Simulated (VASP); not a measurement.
**BeSi2 with PBE: from relaxation to properties**

Wanted: the relaxed cell of BeSi2 and its properties. The steps: rough relaxation of the start cell, relaxing cell and atoms (PBE), density, ELF and potential (PBE), bands along the symmetry lines (PBE) and total and projected DOS (PBE). The cell is invented: it takes the structure of COD entry 1522125, SrC2 (space group 139 there), with all of its atoms replaced by other elements, volume scaled by an estimate. It may not be a known or stable phase. Left out of this account: at least 1 further run (elastic: elastic constants of a metal on too coarse a mesh).

Program: VASP 6.6.1. Level of theory: PBE; plane waves and PAW (Si, Be); invented cell. Results are calculated unless marked as measured.

Report form: the programs' logs are mostly left out.

### 1. Set-up

Before any relaxation, the start is as follows. It takes space group I4/mmm (No. 139, tetragonal). Conventional cell: a = 3.803 Å, b = 3.803 Å, c = 6.253 Å, α = 90.00°, β = 90.00°, γ = 90.00°. Nearest to Si lie 1 Si at 1.10 Å and 1 Be at 2.58 Å. Nearest to Be lie 2 Si at 2.58 Å. It derives from SrC2. It takes the structure of COD entry 1522125, SrC2 (space group 139 there), with all of its atoms replaced by other elements, volume scaled by an estimate. Farther neighbours are not listed.

As a file:

```xyz
3
Lattice="-1.9013 1.9013 3.1266 1.9013 -1.9013 3.1266 1.9013 1.9013 -3.1266" Properties=species:S:1:pos:R:3 pbc="T T T"
Si    0.0000    0.0000    2.5763
Si    0.0000    0.0000    3.6769
Be    0.0000    0.0000    0.0000
```

### 2. Rough relaxation of the start cell

The start is only an estimate, so a cheap relaxation brings it near a minimum before any careful run. PBE, the usual starting point, adds the gradient of the density.

File INCAR:

```
SYSTEM = BeSi2
PREC = Normal
ENCUT = 400
EDIFF = 1E-05
NELM = 60
ISMEAR = 0
SIGMA = 0.05
LREAL = .FALSE.
ALGO = Fast
GGA = PE
NBANDS = 11
LORBIT = 11
LWAVE = .FALSE.
LCHARG = .FALSE.
IBRION = 2
NSW = 40
ISIF = 3
EDIFFG = -0.04
```

File POSCAR:

```
BeSi2
1.0
   -1.9012530000      1.9012530000      3.1266260000
    1.9012530000     -1.9012530000      3.1266260000
    1.9012530000      1.9012530000     -3.1266260000
Si Be
2 1
Direct
    0.4120000000      0.4120000000      0.0000000000
    0.5880000000      0.5880000000      0.0000000000
    0.0000000000      0.0000000000      0.0000000000
```

File KPOINTS:

```
Automatic mesh
0
Gamma
6 6 6
0 0 0
```

The projector-augmented-wave data sets are Si and Be (PBE family, release 64).

The run is started by

```
$ mpirun -np 1 vasp_std
```

Wall time 38 s (1 MPI rank of AMD EPYC 9R45, shared host); peak memory 0.1 GiB.

The k-mesh is coarse for a metal. In some ionic steps the electronic loop met its limit (NELM), so the energies of those steps, and differences from them, are uncertain. This relaxation is a rough one on cheap settings, only to bring the start near its minimum. After so large a change of volume the plane waves of the start cell no longer fit, so the final stress carries a basis-set error. The run keeps the 16 symmetry operations of its start, so it cannot find a distortion of lower symmetry.

Relaxation path:

```
step  energy less that of the first step (eV)  largest force (eV/Å)  pressure (GPa)  volume (Å³)
   1                                   0.0000              137.4440          170.01        45.21
   2                                 -22.3141                0.0769            2.30       145.80
   3                                 -35.1404                0.3772           -8.35       145.70
   4                                 -35.3825                0.6262           -8.69       143.76
   5                                 316.8907             1296.5750          281.16        95.45
   6                                 -42.0460                3.4324            2.03        51.32
   7                                 -42.2206                3.0571            0.42        51.52
   8                                 -42.7520                1.2398           -6.82        52.96
   9                                 194.5893              756.3203          274.17        74.38
  10                                 -42.8005                1.1225          -12.67        53.11
  11                                 -43.5313                1.0776           -8.51        44.80
  12                                 -43.8378                0.7370           -0.92        39.01
  13                                 -43.8566                0.5989            5.57        36.57
  14                                 -43.8614                0.7054            3.19        37.37
  15                                 -43.9587                0.2014            3.22        36.85
  16                                 -43.9671                0.0625            2.93        36.97
  17                                 -43.9750                0.0898           -0.61        38.13
  18                                 -43.9755                0.0576            0.09        37.88
  19                                 -43.9758                0.0216            0.05        37.93
```

```
     cell as run  before   after   change
           a (Å)   4.124   4.239   +2.8 %
           b (Å)   4.124   4.239   +2.8 %
           c (Å)   4.124   4.239   +2.8 %
           α (°)  125.09  134.67   +7.7 %
           β (°)  125.09  134.67   +7.7 %
           γ (°)   81.39   66.05  -18.8 %
volume (Å³/atom)   15.07   12.64  -16.1 %
```

The atoms that moved most (Å, as changes of fractional coordinates times the final cell):

```
atom     dx     dy      dz  length
 Si1  0.000  0.000   1.868   1.868
 Si2  0.000  0.000  -1.868   1.868
```

Final coordinates:

```
Si Be
1.0
    -1.63347    1.63347    3.55377
     1.63347   -1.63347    3.55377
     1.63347    1.63347   -3.55377
Si Be
2 1
Direct
  0.67476 0.67476 0.00000
  0.32524 0.32524 0.00000
  0.00000 0.00000 0.00000
```

This step gave:

```yaml
electrons: 10
bands: 11
irreducible_k_points: 30
symmetry_operations: 16
free_energy_toten: -13.27 eV
energy_at_zero_smearing: -13.27 eV
fermi_energy: 9.282 eV
pressure: 0.04516 GPa
metallic_judged_on_the_points_sampled: yes
scf_cycles_over_all_ionic_steps: 217
```

It ends with a largest force of 0.022 eV/Å and a pressure of 0.05 GPa.

### 3. Relaxing cell and atoms (PBE)

Properties are meant for the cell that this level of theory prefers, so cell and atoms are relaxed first (ISIF = 3) until forces and stress are small; EDIFFG sets the threshold.

File INCAR:

```
SYSTEM = BeSi2
PREC = Accurate
ENCUT = 400
EDIFF = 1E-06
NELM = 100
ISMEAR = 0
SIGMA = 0.05
LREAL = .FALSE.
ALGO = Normal
GGA = PE
NBANDS = 11
LORBIT = 11
LWAVE = .FALSE.
LCHARG = .FALSE.
IBRION = 2
NSW = 60
ISIF = 3
EDIFFG = -0.01
```

File POSCAR:

```
BeSi2
1.0
   -1.6334683953      1.6334683953      3.5537678186
    1.6334683953     -1.6334683953      3.5537678186
    1.6334683953      1.6334683953     -3.5537678186
Si Be
2 1
Direct
    0.6747599658      0.6747599658      0.0000000000
    0.3252400342      0.3252400342      0.0000000000
    0.0000000000      0.0000000000      0.0000000000
```

File KPOINTS:

```
Automatic mesh
0
Gamma
11 11 11
0 0 0
```

The run is started by

```
$ mpirun -np 1 vasp_std
```

It took 63 s on 1 MPI rank; peak memory 0.14 GiB.

Step by step:

```
step  energy less that of the first step (eV)  largest force (eV/Å)  pressure (GPa)  volume (Å³)
   1                                   0.0000                0.3198            0.21        37.93
   2                                  -0.0105                0.1604           -0.50        38.02
   3                                  -0.0124                0.0936           -0.87        38.06
   4                                  -0.0118                0.0359           -1.46        38.15
   5                                  -0.0129                0.0406           -1.15        38.10
   6                                  -0.0147                0.0148            0.25        37.53
   7                                  -0.0148                0.0037           -0.03        37.64
   8                                  -0.0148                0.0027           -0.04        37.65
   9                                  -0.0148                0.0007           -0.03        37.65
```

```
conventional cell, symmetrised  before  after  change
                         a (Å)   3.267  3.235  -1.0 %
                         b (Å)   3.267  3.235  -1.0 %
                         c (Å)   7.108  7.193  +1.2 %
              volume (Å³/atom)   12.64  12.55  -0.7 %
```

The atoms that moved most (Å, as changes of fractional coordinates times the final cell):

```
atom     dx     dy      dz  length
 Si2  0.000  0.000   0.035   0.035
 Si1  0.000  0.000  -0.035   0.035
```

Final coordinates:

```
Si Be
1.0
    -1.61771    1.61771    3.59659
     1.61771   -1.61771    3.59659
     1.61771    1.61771   -3.59659
Si Be
2 1
Direct
  0.66987 0.66987 0.00000
  0.33013 0.33013 0.00000
  0.00000 0.00000 0.00000
```

This step gave:

```
irreducible k-points            : 126
Fermi energy                    : 9.251 eV
pressure                        : -0.02920 GPa
SCF cycles over all ionic steps : 45
```

It ends with a largest force of 0.001 eV/Å and a pressure of -0.03 GPa.

### 4. Density, ELF and potential (PBE)

A single point on the relaxed cell gives a clean self-consistent state, with density, ELF and potential written out.

Edit INCAR of step 3 so:

```diff
@@ -13,6 +13,5 @@
 LWAVE = .FALSE.
-LCHARG = .FALSE.
-IBRION = 2
-NSW = 60
-ISIF = 3
-EDIFFG = -0.01
+LCHARG = .TRUE.
+ISIF = 2
+LELF = .TRUE.
+LVHAR = .TRUE.
```

File POSCAR:

```
BeSi2
1.0
   -1.6177137873      1.6177137873      3.5965865026
    1.6177137873     -1.6177137873      3.5965865026
    1.6177137873      1.6177137873     -3.5965865026
Si Be
2 1
Direct
    0.6698730039      0.6698730039      0.0000000000
    0.3301269961      0.3301269961      0.0000000000
    0.0000000000      0.0000000000      0.0000000000
```

KPOINTS is that of step 3.

The run is started by

```
$ mpirun -np 1 vasp_std
```

Wall time 16 s (1 MPI rank); peak memory 0.14 GiB.

This step gave:

| Quantity | Value |
| --- | --- |
| SCF cycles | 11 |
| pressure | -0.03211 GPa |

Valence electrons inside each PAW sphere by angular momentum. Sphere charges, by row:

```
atom  s (e)  p (e)  d (e)  tot (e)
 Si1  0.786  0.808      0    1.594
 Si2  0.786  0.808      0    1.594
 Be3  0.387  0.545      0    0.932
```

Valence density in the ab plane of the cell as run, not the conventional one, at fractional z = 0.000, with atoms of Si and Be within 0.2 Å of it. It is the smooth field of the valence electrons, not physical close to the nuclei.

Ten even steps from '0' (-0.10 e/Å³) to '9' (0.44 e/Å³), each cell a mean:
```
34566789887665
55556789998776
65556788778976
66656788415887
76666789501798
88888899854798
88999999998899
89965899988888
78951389877777
78971159866666
67897569865556
66789999866555
46678898866554
34667788876653
```
Columns run along a (4.3 Å), rows up along b (4.3 Å). Atoms in or near the plane, at fractional coordinates: Si at (0.67, 0.67), Si at (0.33, 0.33), Be at (0.00, 0.00).

Electrostatic potential energy in the ab plane of the cell as run, not the conventional one, at fractional z = 0.000, with atoms of Si and Be within 0.2 Å of it. With pseudopotentials it is smooth inside the atoms' cores, unlike the true potential.

Ten even steps from '0' (-99 eV) to '9' (-1 eV), each cell a mean:
```
66899999999986
77899998789998
99999985336899
99999985102699
99999996200389
99999998521379
99877899865589
99632479998899
99620148999999
99730027999999
99973237999999
89997668999988
67999999999976
76899999999976
```
Columns run along a (4.3 Å; values clipped at the 3rd and 97th percentile), rows up along b (4.3 Å). Atoms in or near the plane, at fractional coordinates: Si at (0.67, 0.67), Si at (0.33, 0.33), Be at (0.00, 0.00).

ELF in the ab plane of the cell as run, not the conventional one, at fractional z = 0.000, with atoms of Si and Be within 0.2 Å of it. It is the smooth field of the valence electrons, not physical close to the nuclei.

Values, 14 rows by 14 columns, each cell a mean:
```
0.03 0.06 0.28 0.50 0.57 0.63 0.70 0.73 0.71 0.66 0.62 0.58 0.42 0.17
0.22 0.18 0.32 0.49 0.58 0.66 0.72 0.73 0.69 0.67 0.67 0.65 0.58 0.42
0.48 0.44 0.45 0.50 0.56 0.66 0.71 0.62 0.48 0.45 0.57 0.67 0.65 0.58
0.56 0.55 0.55 0.53 0.54 0.63 0.69 0.55 0.29 0.17 0.31 0.57 0.67 0.62
0.60 0.61 0.63 0.61 0.58 0.61 0.69 0.62 0.34 0.11 0.17 0.45 0.67 0.66
0.67 0.69 0.71 0.70 0.67 0.67 0.70 0.72 0.59 0.34 0.29 0.48 0.69 0.71
0.71 0.73 0.72 0.66 0.65 0.71 0.73 0.73 0.72 0.62 0.55 0.62 0.73 0.73
0.70 0.73 0.65 0.45 0.36 0.53 0.70 0.73 0.70 0.69 0.69 0.71 0.72 0.70
0.64 0.69 0.62 0.33 0.14 0.25 0.53 0.71 0.67 0.61 0.63 0.66 0.66 0.63
0.59 0.65 0.65 0.42 0.16 0.14 0.36 0.65 0.67 0.58 0.54 0.56 0.58 0.57
0.55 0.62 0.67 0.60 0.42 0.33 0.45 0.66 0.70 0.61 0.53 0.50 0.49 0.50
0.40 0.55 0.64 0.67 0.65 0.62 0.65 0.72 0.71 0.63 0.55 0.45 0.32 0.28
0.11 0.32 0.55 0.62 0.65 0.69 0.73 0.73 0.69 0.61 0.55 0.44 0.18 0.06
0.01 0.11 0.40 0.55 0.59 0.64 0.70 0.71 0.67 0.60 0.56 0.48 0.22 0.03
```
Columns run along a (4.3 Å), rows up along b (4.3 Å). Atoms in or near the plane, at fractional coordinates: Si at (0.67, 0.67), Si at (0.33, 0.33), Be at (0.00, 0.00).

In this run the pressure is -0.03 GPa, small enough to go on; single stress components reach 0.08 GPa.

### 5. Bands along the symmetry lines (PBE)

Levels along the symmetry lines show where the bands peak and cross; KPOINTS_OPT computes them in the converged potential.

File INCAR:

```
SYSTEM = BeSi2
PREC = Accurate
ENCUT = 400
EDIFF = 1E-06
NELM = 100
ISMEAR = 0
SIGMA = 0.05
LREAL = .FALSE.
ALGO = Normal
GGA = PE
NBANDS = 18
LORBIT = 11
LWAVE = .FALSE.
LCHARG = .FALSE.
```

POSCAR is that of step 4.

KPOINTS is that of step 4.

File KPOINTS_OPT:

```
Line mode
16
Line-mode
Reciprocal
  0.00000000   0.00000000   0.00000000 GAMMA
  0.50000000  -0.50000000   0.00000000 X

  0.50000000  -0.50000000   0.00000000 X
  0.50000000  -0.50000000   0.10115617 Y

  0.50000000  -0.50000000   0.10115617 Y
  0.30057808  -0.30057808   0.30057808 S

  0.30057808  -0.30057808   0.30057808 S
  0.00000000   0.00000000   0.00000000 GAMMA

  0.00000000   0.00000000   0.00000000 GAMMA
  0.50000000   0.50000000  -0.50000000 Z

  0.50000000   0.50000000  -0.50000000 Z
  0.69942192   0.30057808  -0.30057808 S1

  0.69942192   0.30057808  -0.30057808 S1
  0.50000000   0.00000000   0.00000000 N

  0.50000000   0.00000000   0.00000000 N
  0.75000000  -0.25000000  -0.25000000 P

  0.75000000  -0.25000000  -0.25000000 P
  0.89884383   0.10115617  -0.50000000 Y1

  0.89884383   0.10115617  -0.50000000 Y1
  0.50000000   0.50000000  -0.50000000 Z

  0.50000000  -0.50000000   0.00000000 X
  0.75000000  -0.25000000  -0.25000000 P
```

The run is started by

```
$ mpirun -np 1 vasp_std
```

The job ended after 45 s (1 MPI rank; peak memory 0.18 GiB).

This step gave:

* bands: 18
* pressure: -0.03137 GPa

The electronic bands at the labelled points (eV, zero at the Fermi level; # counts the bands kept in this run):

```
          point      #2     #3     #4     #5     #6     #7    #8    #9
              Γ   -3.47  -3.35   0.10   0.10   1.25   1.25  1.54  3.79
0.53 of the way   -4.44  -3.68  -3.50  -2.10  -1.30  -0.06  1.09  8.08
              X   -6.97  -5.86  -4.88  -3.71  -3.49   2.50  3.65  4.29
0.47 of the way   -6.91  -6.66  -4.57  -3.97  -2.49   2.56  3.71  4.34
              Y   -7.83  -6.70  -5.42  -2.41  -1.08   2.77  3.91  4.54
0.47 of the way   -8.99  -7.04  -3.53   0.81   1.39   2.08  3.63  6.78
              S   -9.58  -7.54   0.07   1.47   1.85   2.82  4.55  5.98
0.53 of the way   -5.21  -4.25  -2.20  -0.97   1.08   2.29  3.52  4.67
              Γ   -3.47  -3.35   0.10   0.10   1.25   1.25  1.54  3.79
0.47 of the way   -7.44  -1.26  -1.26  -0.06   2.70   2.91  3.72  3.72
              Z  -10.14  -1.98  -1.98   0.11   1.98   7.85  7.85  7.94
0.47 of the way   -9.77  -5.03  -1.53   1.25   5.09   5.14  5.32  7.75
             S1   -9.58  -7.54   0.07   1.47   1.85   2.82  4.55  5.98
0.47 of the way   -9.44  -6.71  -1.09   0.71   3.12   3.35  3.50  6.02
              N   -9.45  -5.35  -3.04   1.80   1.91   3.59  4.74  6.00
0.53 of the way   -8.53  -4.53  -3.10  -3.00  -1.76   2.11  3.25  6.28
              P   -6.31  -6.31  -6.21  -3.03  -0.70  -0.70  0.85  7.62
0.47 of the way   -6.81  -6.72  -4.63  -3.92  -1.69   1.36  1.54  6.06
             Y1   -7.83  -6.70  -5.42  -2.41  -1.08   2.77  3.91  4.54
0.53 of the way   -9.39  -4.69  -4.48   4.38   4.82   5.02  5.16  5.87
              Z  -10.14  -1.98  -1.98   0.11   1.98   7.85  7.85  7.94
      jump to X   -6.97  -5.86  -4.88  -3.71  -3.49   2.50  3.65  4.29
0.53 of the way   -6.78  -6.06  -5.60  -3.34  -2.38   1.30  1.45  6.02
              P   -6.31  -6.31  -6.21  -3.03  -0.70  -0.70  0.85  7.62
```

Of the projections kept (Si, Be), the largest for each band there, as a share of the weight inside these atoms' spheres; weight between the spheres isn't counted:

```
point       #2       #3       #4       #5       #6       #7       #8       #9
    Γ  Si 0.93  Si 0.57  Si 1.00  Si 1.00  Be 0.64  Be 0.64  Si 0.88        -
    X  Si 0.76  Si 0.85  Si 1.00  Si 0.59  Be 0.63  Si 0.64  Be 0.79  Si 1.00
    Y  Si 0.90  Si 0.76  Be 0.53  Si 0.91  Si 0.55  Si 0.64  Be 0.79  Si 1.00
    S  Si 0.88  Si 0.55  Si 0.75  Si 0.65  Si 0.66  Si 0.64  Si 1.00  Be 0.73
    Γ  Si 0.93  Si 0.57  Si 1.00  Si 1.00  Be 0.64  Be 0.64  Si 0.88        -
    Z  Si 0.70  Si 0.75  Si 0.75  Si 0.68        -  Be 0.79  Be 0.79  Si 0.54
```

There is no gap at this level.

Of the bands kept, 4 cross the Fermi level on this path.

### 6. Total and projected DOS (PBE)

Here the states are counted by energy and projected on the atoms. The mesh is finer than in the run before.

Edit INCAR of step 5 so:

```diff
@@ -5,3 +5,3 @@
 NELM = 100
-ISMEAR = 0
+ISMEAR = -5
 SIGMA = 0.05
@@ -14 +14,2 @@
 LCHARG = .FALSE.
+NEDOS = 2001
```

POSCAR is that of step 5.

File KPOINTS:

```
Automatic mesh
0
Gamma
17 17 17
0 0 0
```

The run is started by

```
$ mpirun -np 1 vasp_std
```

Elapsed: 79 s, on 1 MPI rank; peak memory 0.25 GiB.

With tetrahedra the forces and stress of a metal are not exact derivatives of the energy.

Numbers from this step:

* irreducible k-points: 405
* Fermi energy: 9.254 eV
* pressure: 0.05208 GPa
* DOS at the Fermi level, one point of the energy grid: 1.038 states/eV/cell

The density of states has structure finer than the step of the table below, so its rows give means over 0.5 eV, whole bins alone (the curve runs from -12.0 to 1.99 eV). Peaks (eV: height): total -10.52: 0.602, -9.24: 0.860, -4.62: 1.07, -1.35: 1.19; Si p -4.62: 0.251, -1.35: 0.238, -0.43: 0.23; Si s -10.52: 0.195, -9.24: 0.233, -2.26: 0.131; Be p -4.62: 0.0715, -1.86: 0.0986.

States under -12.0 eV and over 2.0 eV are left out. The density of states by energy, zero at the Fermi level; means over each step; values in states/eV/cell:

```
energy (eV)  total    Si p    Si s    Be p
      -11.5  0.488  0.0227   0.159  0.0125
      -11.0  0.507  0.0271   0.163  0.0151
      -10.5  0.575  0.0331   0.186  0.0204
      -10.0  0.466  0.0321   0.144  0.0160
       -9.5  0.488  0.0419   0.137  0.0150
       -9.0  0.747  0.0731   0.201  0.0230
       -8.5  0.688  0.0711   0.188  0.0221
       -8.0  0.604  0.0677   0.162  0.0198
       -7.5  0.554  0.0753   0.124  0.0180
       -7.0  0.703   0.114   0.117  0.0233
       -6.5  0.838   0.155   0.105  0.0368
       -6.0  0.884   0.176  0.0975  0.0463
       -5.5  0.971   0.211  0.0842  0.0588
       -5.0   1.03   0.237  0.0734  0.0676
       -4.5  0.953   0.222  0.0634  0.0658
       -4.0  0.796   0.189  0.0509  0.0575
       -3.5  0.752   0.174  0.0502  0.0572
       -3.0  0.701   0.140  0.0648  0.0534
       -2.5   1.01   0.170   0.117  0.0720
       -2.0   1.13   0.209   0.113  0.0917
       -1.5   1.16   0.228  0.0988  0.0870
       -1.0   1.06   0.216  0.0806  0.0792
       -0.5   1.02   0.210  0.0745  0.0744
        0.0   1.05   0.213  0.0768  0.0791
        0.5   1.05   0.204  0.0812  0.0840
        1.0   1.07   0.201  0.0837  0.0960
        1.5   1.16   0.200  0.0922   0.114
```

The finer mesh and the other smearing move the Fermi level by +0.00 eV from the 11×11×11 run, a small shift, which tests the Fermi level alone. Of the states within 0.3 eV of the Fermi level, the largest shares in the PAW spheres are Si p 20 %, Be p 8 % and Si s 7 %. The rest lies in smaller channels or between the spheres.

### 7. Summary of results

```json
{
  "relaxed volume": "12.55 Å³/atom",
  "relaxed conventional cell a, b, c": "3.235, 3.235, 7.193 Å",
  "space group after relaxing, within 0.02 Å": "I4/mmm (No. 139)",
  "band gap": "none, a metal",
  "DOS at the Fermi level": "1.04 states/eV/cell"
}
```

With PBE, BeSi2 relaxes to 12.55 Å³/atom in space group I4/mmm (held by the symmetry of the run) and comes out as a metal. Bands along the symmetry lines (PBE): Of the bands kept, 4 cross the Fermi level on this path. No search among competing phases was made. All values are for a static lattice at zero temperature.

[Lines on the potential files, build, host, timing and source positions are cut from VASP's logs without a mark.]

[Logs are printed without paths, hosts, clocks, repeated set-up lines and the standing remarks that a program may print on its own settings, such as how far it seeks lower states.]

[Hosts, paths, dates, database ids (printed as entryN), source tags and the programs' standing remarks are cut or masked in the printed files.]

[A measured line is paired with the nearest computed mode of its activity, which favours agreement.]

[In band tables of VASP the shares of atoms and orbitals are scaled to a sum of 1 inside the atoms' spheres.]
